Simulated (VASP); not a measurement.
# ZnPt (P4/mmm) in VASP: single point with r2SCAN

Aim: the single point of ZnPt with r2SCAN.

Program: VASP 6.6.1. These are calculated values, not measurements. Logs are shortened: lines on timing, memory, paths and dates and some standing lists are left out, and cuts for length are marked.

**1. Starting point**

The structure is tetragonal, space group P4/mmm (No. 123). The conventional cell has a = 2.864 Å, b = 2.864 Å, c = 3.510 Å, α = 90.00°, β = 90.00°, γ = 90.00°. Zn (site symmetry 4/mmm) has 8 Pt at 2.68 Å and 4 Zn at 2.86 Å as nearest neighbours. Pt (site symmetry 4/mmm) is surrounded by 8 Zn at 2.68 Å and 4 Pt at 2.86 Å.

**2. Single point, r2SCAN**

POSCAR reads:

```
ZnPt
1.0
    2.8640000000      0.0000000000      0.0000000000
    0.0000000000      2.8640000000      0.0000000000
    0.0000000000      0.0000000000      3.5100000000
Zn Pt
1 1
Direct
    0.5000000000      0.5000000000      0.5000000000
    0.0000000000      0.0000000000      0.0000000000
```

INCAR.step1 reads:

```
PREC = Accurate
ENCUT = 520
ISMEAR = 0
SIGMA = 0.1
LREAL = False
LASPH = True
NELM = 100
NBANDS = 18
GGA = PE
ALGO = Normal
EDIFF = 1E-4
LWAVE = True
LCHARG = False
```

INCAR.step2 reads:

```
PREC = Accurate
ENCUT = 520
EDIFF = 1E-7
ISMEAR = 0
SIGMA = 0.1
LREAL = False
LASPH = True
NELM = 100
ALGO = Normal
ISIF = 2
LWAVE = False
LCHARG = False
METAGGA = R2SCAN
LMIXTAU = True
NBANDS = 18
ISTART = 1
```

KPOINTS reads:

```
regular mesh
0
Gamma
  6 6 6
```

Potentials or basis: VASP PAW PBE potentials, release 64 (Zn, Pt).

On the command line:

```console
cat potpaw_PBE.64/Zn/POTCAR potpaw_PBE.64/Pt/POTCAR > POTCAR
cp INCAR.step1 INCAR
mpirun -np 1 vasp_std > vasp.out
cp INCAR.step2 INCAR
mpirun -np 1 vasp_std > vasp.out
```

OUTCAR:

```text
PREC = Accurate
   ENCUT = 520
   EDIFF = 1E-7
   ISMEAR = 0
   LREAL = False
   LASPH = True
   NELM = 100
   ISIF = 2
   METAGGA = R2SCAN
   ISTART = 1

 ion  position               nearest neighbor table
   1  0.500  0.500  0.500-   2 2.68   2 2.68   2 2.68   2 2.68   2 2.68   2 2.68   2 2.68   2 2.68

   2  0.000  0.000  0.000-   1 2.68   1 2.68   1 2.68   1 2.68   1 2.68   1 2.68   1 2.68   1 2.68

  LATTYP: Found a simple tetragonal cell.
 ALAT       =     2.8640000000
 C/A-ratio  =     1.2255586592

  Lattice vectors:

 A1 = (   2.8640000000,   0.0000000000,   0.0000000000)
 A2 = (   0.0000000000,   2.8640000000,   0.0000000000)
 A3 = (   0.0000000000,   0.0000000000,   3.5100000000)

Analysis of symmetry for initial positions (statically):
=====================================================================
 Subroutine PRICEL returns:
 Original cell was already a primitive cell.

 Routine SETGRP: Setting up the symmetry group for a
 simple tetragonal supercell.

 Subroutine GETGRP returns: Found 16 space group operations
 (whereof 16 operations were pure point group operations)
 out of a pool of 16 trial point group operations.

The static configuration has the point symmetry D_4h.

Analysis of symmetry for dynamics (positions and initial velocities):
=====================================================================
 Subroutine PRICEL returns:
 Original cell was already a primitive cell.

 Routine SETGRP: Setting up the symmetry group for a
 simple tetragonal supercell.

 Subroutine GETGRP returns: Found 16 space group operations
 (whereof 16 operations were pure point group operations)
 out of a pool of 16 trial point group operations.

The dynamic configuration has the point symmetry D_4h.

 Subroutine INISYM returns: Found 16 space group operations
 (whereof 16 operations are pure point group operations),
 and found     1 'primitive' translations

----------------------------------------------------------------------------------------

                                     Primitive cell

  volume of cell :      28.7908

  direct lattice vectors                    reciprocal lattice vectors
     2.864000000  0.000000000  0.000000000     0.349162011  0.000000000  0.000000000
     0.000000000  2.864000000  0.000000000     0.000000000  0.349162011  0.000000000
     0.000000000  0.000000000  3.510000000     0.000000000  0.000000000  0.284900285

  length of vectors
     2.864000000  2.864000000  3.510000000     0.349162011  0.349162011  0.284900285

  position of ions in fractional coordinates (direct lattice)
     0.500000000  0.500000000  0.500000000
     0.000000000  0.000000000  0.000000000

  ion indices of the primitive-cell ions
   primitive index   ion index
                 1           1
                 2           2

----------------------------------------------------------------------------------------

 KPOINTS: regular mesh

Automatic generation of k-mesh.
 Grid dimensions read from file:
 generate k-points for:    6    6    6

 Generating k-lattice:

  Cartesian coordinates                     Fractional coordinates (reciprocal lattice)
     0.058193669  0.000000000  0.000000000     0.166666667  0.000000000  0.000000000
     0.000000000  0.058193669  0.000000000     0.000000000  0.166666667  0.000000000
     0.000000000  0.000000000  0.047483381     0.000000000  0.000000000  0.166666667

  Length of vectors
     0.058193669  0.058193669  0.047483381

  Shift w.r.t. Gamma in fractional coordinates (k-lattice)
     0.000000000  0.000000000  0.000000000

 Subroutine IBZKPT returns following result:
 ===========================================

 Found     40 irreducible k-points:

 Following reciprocal coordinates:
            Coordinates               Weight
  0.000000  0.000000  0.000000      1.000000
  0.166667  0.000000  0.000000      4.000000
  0.333333  0.000000  0.000000      4.000000
  0.500000  0.000000  0.000000      2.000000
  0.166667  0.166667  0.000000      4.000000
  0.333333  0.166667  0.000000      8.000000
[... 16 lines left out ...]
  0.333333  0.000000  0.333333      8.000000
  0.500000  0.000000  0.333333      4.000000
 [... further k-points ...]
   k-points           NKPTS =     40   k-points in BZ     NKDIM =     40   number of bands    NBANDS=     18
   number of dos      NEDOS =    301   number of ions     NIONS =      2
   total plane-waves  NPLWV =  16128
   dimension x,y,z NGX =    24 NGY =   24 NGZ =   28
   dimension x,y,z NGXF=    48 NGYF=   48 NGZF=   56
   ions per type =               1   1
   NGX,Y,Z   is equivalent  to a cutoff of  13.93, 13.93, 13.26 a.u.
   NGXF,Y,Z  is equivalent  to a cutoff of  27.86, 27.86, 26.52 a.u.
 SYSTEM =  unknown system
   PREC   = accura    normal or accurate (medium, high low for compatibility)
   ISTART =      1    job   : 0-new  1-cont  2-samecut
   ICHARG =      0    charge: 1-file 2-atom 10-const
   ISPIN  =      1    spin polarized calculation?
   LNONCOLLINEAR =      F non collinear calculations
   LSORBIT =      F    spin-orbit coupling
   LASPH  =      T    aspherical Exc in radial PAW
   ENCUT  =  520.0 eV  38.22 Ry    6.18 a.u.   5.33  5.33  6.53*2*pi/ulx,y,z
   NELM   =    100;   NELMIN=  2; NELMDL=  0     # of ELM steps
   EDIFF  = 0.1E-06   stopping-criterion for ELM
   LREAL  =      F    real-space projection
   EDIFFG = 0.1E-05   stopping-criterion for IOM
   NSW    =      0    number of steps for IOM
   IBRION =     -1    ionic relax: 0-MD 1-quasi-New 2-CG
   NFREE  =      0    steps in history (QN), initial steepest desc. (CG)
   ISIF   =      2    stress and relaxation
   ISYM   =      2    0-nonsym 1-usesym 2-fastsym
   POTIM  = 0.5000    time-step for ionic-motion
   TEBEG  =    0.0;   TEEND  =   0.0 temperature during run
   PSTRESS=    0.0 pullay stress
   NELECT =      22.0000    total number of electrons
   NUPDOWN=      -1.0000    fix difference up-down
   EMIN   =  10.00;   EMAX   =-10.00  energy-range for DOS
   EFERMI =   0.00;   METHOD = LEGACY
   ISMEAR =     0;   SIGMA  =   0.10  broadening in eV -4-tet -1-fermi 0-gaus
   EFERMI_NEDOS =   21; number of points for ismear=-14 and -15
   IALGO  =     38    algorithm
   IMIX   =      4    mixing-type and parameters
     AMIX     =   0.40;   BMIX     =  1.00
     AMIX_MAG =   1.60;   BMIX_MAG =  1.00
  volume/ion in A,a.u.               =      14.40        97.14
  Fermi-wavevector in a.u.,A,eV,Ry     =   1.496688  2.828331 30.478080  2.240076
  Thomas-Fermi vector in A             =   2.608673
   LORBIT       =      0    0 simple, 1 ext, 2 COOP (PROOUT), +10 PAW based schemes
   METAGGA = R2SCAN    functional components
   LHFCALC =     F    Hartree Fock is set to
   AEXX    =    0.0000 exact exchange contribution
   IVDW    =     0    specifies the selected vdW correction
   LEPSILON=     F    determine dielectric tensor
   LRPA    =     F    only Hartree local field effects (RPA)
 non-spin polarized calculation
 Gauss-broadening in eV      SIGMA  =   0.10
  energy-cutoff  :      520.00
  volume of cell :       28.79
 maximum number of plane-waves:       794
 NGX is ok and might be reduce to    24
   NGX = 11   NGY = 11   NGZ = 13

 number of electron      22.0000007 magnetization

 Free energy of the ion-electron system (eV)
  ---------------------------------------------------
  ext. energy  EPLUGINS =         0.00000000
  ---------------------------------------------------
  free energy    TOTEN  =       -61.65104199 eV

  energy without entropy =      -61.64656358  energy(sigma->0) =      -61.64880279

 E-fermi :   7.3785     XC(G=0): -13.9506

 val. band max:        7.2752219652   @ k =   0.5000   0.1667   0.3333
 cond. band min:       7.3848673471   @ k =   0.5000   0.5000   0.0000
 fundamental gap:      0.1096453819
 Fermi energy:         7.3784779104

 k-point     1 :       0.0000    0.0000    0.0000
  band No.  band energies     occupation
      1      -3.5038      2.00000
      2      -0.7855      2.00000
      3      -0.7489      2.00000
      4       0.0186      2.00000
      5       0.0186      2.00000
      6       0.2453      2.00000
[... 10 lines left out ...]
     17      23.5393      0.00000
     18      25.4254      0.00000

 k-point     2 :       0.1667    0.0000    0.0000
  band No.  band energies     occupation
      1      -2.8786      2.00000
      2      -0.6546      2.00000
      3      -0.5634      2.00000
      4      -0.0336      2.00000
      5       0.0650      2.00000
      6       0.1951      2.00000
[... 10 lines left out ...]
     17      25.3591      0.00000
     18      27.1306      0.00000

 k-point     3 :       0.3333    0.0000    0.0000
  band No.  band energies     occupation
      1      -1.2513      2.00000
      2      -0.4100      2.00000
      3      -0.1637      2.00000
      4      -0.1293      2.00000
      5       0.0978      2.00000
      6       0.1598      2.00000
[... 10 lines left out ...]
     17      22.3708      0.00000
     18      24.8710      0.00000

 k-point     4 :       0.5000    0.0000    0.0000
  band No.  band energies     occupation
      1      -0.3823      2.00000
      2      -0.1717      2.00000
      3      -0.1018      2.00000
      4       0.0507      2.00000
      5       0.2084      2.00000
      6       0.4043      2.00000
[... 10 lines left out ...]
     17      22.5775      0.00000
     18      23.4004      0.00000

 k-point     5 :       0.1667    0.1667    0.0000
  band No.  band energies     occupation
      1      -2.2868      2.00000
      2      -0.4958      2.00000
      3      -0.4572      2.00000
      4      -0.1274      2.00000
      5       0.0756      2.00000
      6       0.1540      2.00000
[... 10 lines left out ...]
     17      25.8800      0.00000
     18      26.1107      0.00000

 k-point     6 :       0.3333    0.1667    0.0000
  band No.  band energies     occupation
      1      -0.9299      2.00000
      2      -0.3181      2.00000
      3      -0.2467      2.00000
      4      -0.1813      2.00000
      5       0.0071      2.00000
      6       0.3386      2.00000
[... 10 lines left out ...]
     17      22.4099      0.00000
     18      23.3645      0.00000

 k-point     7 :       0.5000    0.1667    0.0000
  band No.  band energies     occupation
      1      -0.4020      2.00000
      2      -0.2805      2.00000
      3      -0.2366      2.00000
      4      -0.1457      2.00000
      5      -0.0679      2.00000
      6       1.4667      2.00000
[... 10 lines left out ...]
     17      18.7300      0.00000
     18      22.4829      0.00000

 k-point     8 :       0.3333    0.3333    0.0000
  band No.  band energies     occupation
      1      -0.7798      2.00000
      2      -0.4606      2.00000
      3      -0.4537      2.00000
      4      -0.2877      2.00000
      5       0.1662      2.00000
      6       1.3338      2.00000
[... 10 lines left out ...]
     17      21.5834      0.00000
     18      21.9950      0.00000
[... 229 lines left out ...]
     17      19.8671      0.00000
     18      23.0958      0.00000

 k-point    20 :       0.5000    0.5000    0.1667
  band No.  band energies     occupation
      1      -0.8175      2.00000
      2      -0.5631      2.00000
      3      -0.5631      2.00000
      4      -0.5595      2.00000
      5       0.5168      2.00000
      6       1.8212      2.00000
[... 10 lines left out ...]
     17      18.7117      0.00000
     18      20.0982      0.00000

 k-point    21 :       0.0000    0.0000    0.3333
  band No.  band energies     occupation
      1      -1.9147      2.00000
      2      -0.5213      2.00000
      3      -0.5013      2.00000
      4       0.1006      2.00000
      5       0.1006      2.00000
      6       0.2800      2.00000
[... 10 lines left out ...]
     17      23.7146      0.00000
     18      24.9526      0.00000

 k-point    22 :       0.1667    0.0000    0.3333
  band No.  band energies     occupation
      1      -1.4760      2.00000
      2      -0.5082      2.00000
      3      -0.2999      2.00000
      4       0.0597      2.00000
      5       0.1397      2.00000
      6       0.2035      2.00000
[... 10 lines left out ...]
     17      24.1132      0.00000
     18      25.5467      0.00000

 k-point    23 :       0.3333    0.0000    0.3333
  band No.  band energies     occupation
      1      -0.9825      2.00000
      2      -0.6022      2.00000
      3      -0.0380      2.00000
      4       0.0583      2.00000
      5       0.0690      2.00000
      6       0.8023      2.00000
[... 10 lines left out ...]
     17      24.6566      0.00000
     18      25.0179      0.00000

 k-point    24 :       0.5000    0.0000    0.3333
  band No.  band energies     occupation
      1      -0.8565      2.00000
      2      -0.7626      2.00000
      3      -0.0915      2.00000
      4       0.0062      2.00000
      5       0.1296      2.00000
      6       1.5649      2.00000
[... 10 lines left out ...]
     17      24.0971      0.00000
     18      25.2468      0.00000

 [... further k-points ...]

------------------------ aborting loop because EDIFF is reached ----------------------------------------

  FORCE on cell =-STRESS in cart. coord.  units (eV):
  Direction    XX          YY          ZZ          XY          YZ          ZX
  --------------------------------------------------------------------------------------
  -------------------------------------------------------------------------------------
  Total       -0.5543359     -0.5543359     -0.2461290      0.0000000      0.0000000      0.0000000
  in kB      -30.8482413    -30.8482413    -13.6968377      0.0000000      0.0000000      0.0000000
  external PRESSURE =     -25.1311068 kB  Pullay stress =       0.0000000 kB

 VOLUME and BASIS-vectors are now :
 -----------------------------------------------------------------------------
  energy-cutoff  :      520.00
  volume of cell :       28.79
      direct lattice vectors                 reciprocal lattice vectors
     2.864000000  0.000000000  0.000000000     0.349162011  0.000000000  0.000000000
     0.000000000  2.864000000  0.000000000     0.000000000  0.349162011  0.000000000
     0.000000000  0.000000000  3.510000000     0.000000000  0.000000000  0.284900285

 POSITION                                       TOTAL-FORCE (eV/Angst)
 -----------------------------------------------------------------------------------
      1.43200      1.43200      1.75500         0.000000      0.000000      0.000000
      0.00000      0.00000      0.00000         0.000000      0.000000      0.000000
 -----------------------------------------------------------------------------------
    total drift:                                0.000000      0.000000     -0.000000

  FREE ENERGIE OF THE ION-ELECTRON SYSTEM (eV)
  ---------------------------------------------------
  free  energy   TOTEN  =       -61.6510419945 eV

  energy  without entropy=      -61.6465635818  energy(sigma->0) =      -61.64880279
```

Run time: 52 s. Hardware: 1 thread of Intel Xeon Platinum 8375C at 2.90GHz (Ice Lake), shared host; peak memory 0.16 GiB.

Results:

```
Free energy            : -61.6510 eV
Pressure               : -2.5 GPa
Band gap on the k mesh : none (metal or under the smearing width)
```

Levels at points of the mesh, in eV from the Fermi level:
| k point | band 9 | band 10 | band 11 | band 12 | band 13 | band 14 |
| --- | --- | --- | --- | --- | --- | --- |
| (0.00, 0.00, 0.00) | -1.81 | -1.81 | -1.27 | 2.46 | 8.74 | 8.74 |
| (0.50, 0.00, 0.00) | -4.35 | -3.01 | -1.90 | 1.05 | 9.44 | 9.88 |
| (0.50, 0.50, 0.00) | -2.92 | -0.51 | -0.51 | 0.01 | 5.14 | 5.85 |
| (0.00, 0.00, 0.50) | -2.71 | -2.71 | -2.20 | -1.34 | 12.64 | 14.35 |
| (0.50, 0.00, 0.50) | -2.01 | -1.89 | -1.49 | -1.44 | 3.03 | 4.36 |
| (0.50, 0.50, 0.50) | -1.56 | 0.02 | 3.05 | 5.10 | 5.10 | 5.57 |

Caveat: the k mesh is coarse (spacing up to 0.37 Å⁻¹), so the values aren't converged; the PAW data sets were made with another functional, which shifts forces and pressure a little. Spin-orbit coupling is left out, which matters for the levels of Pt.
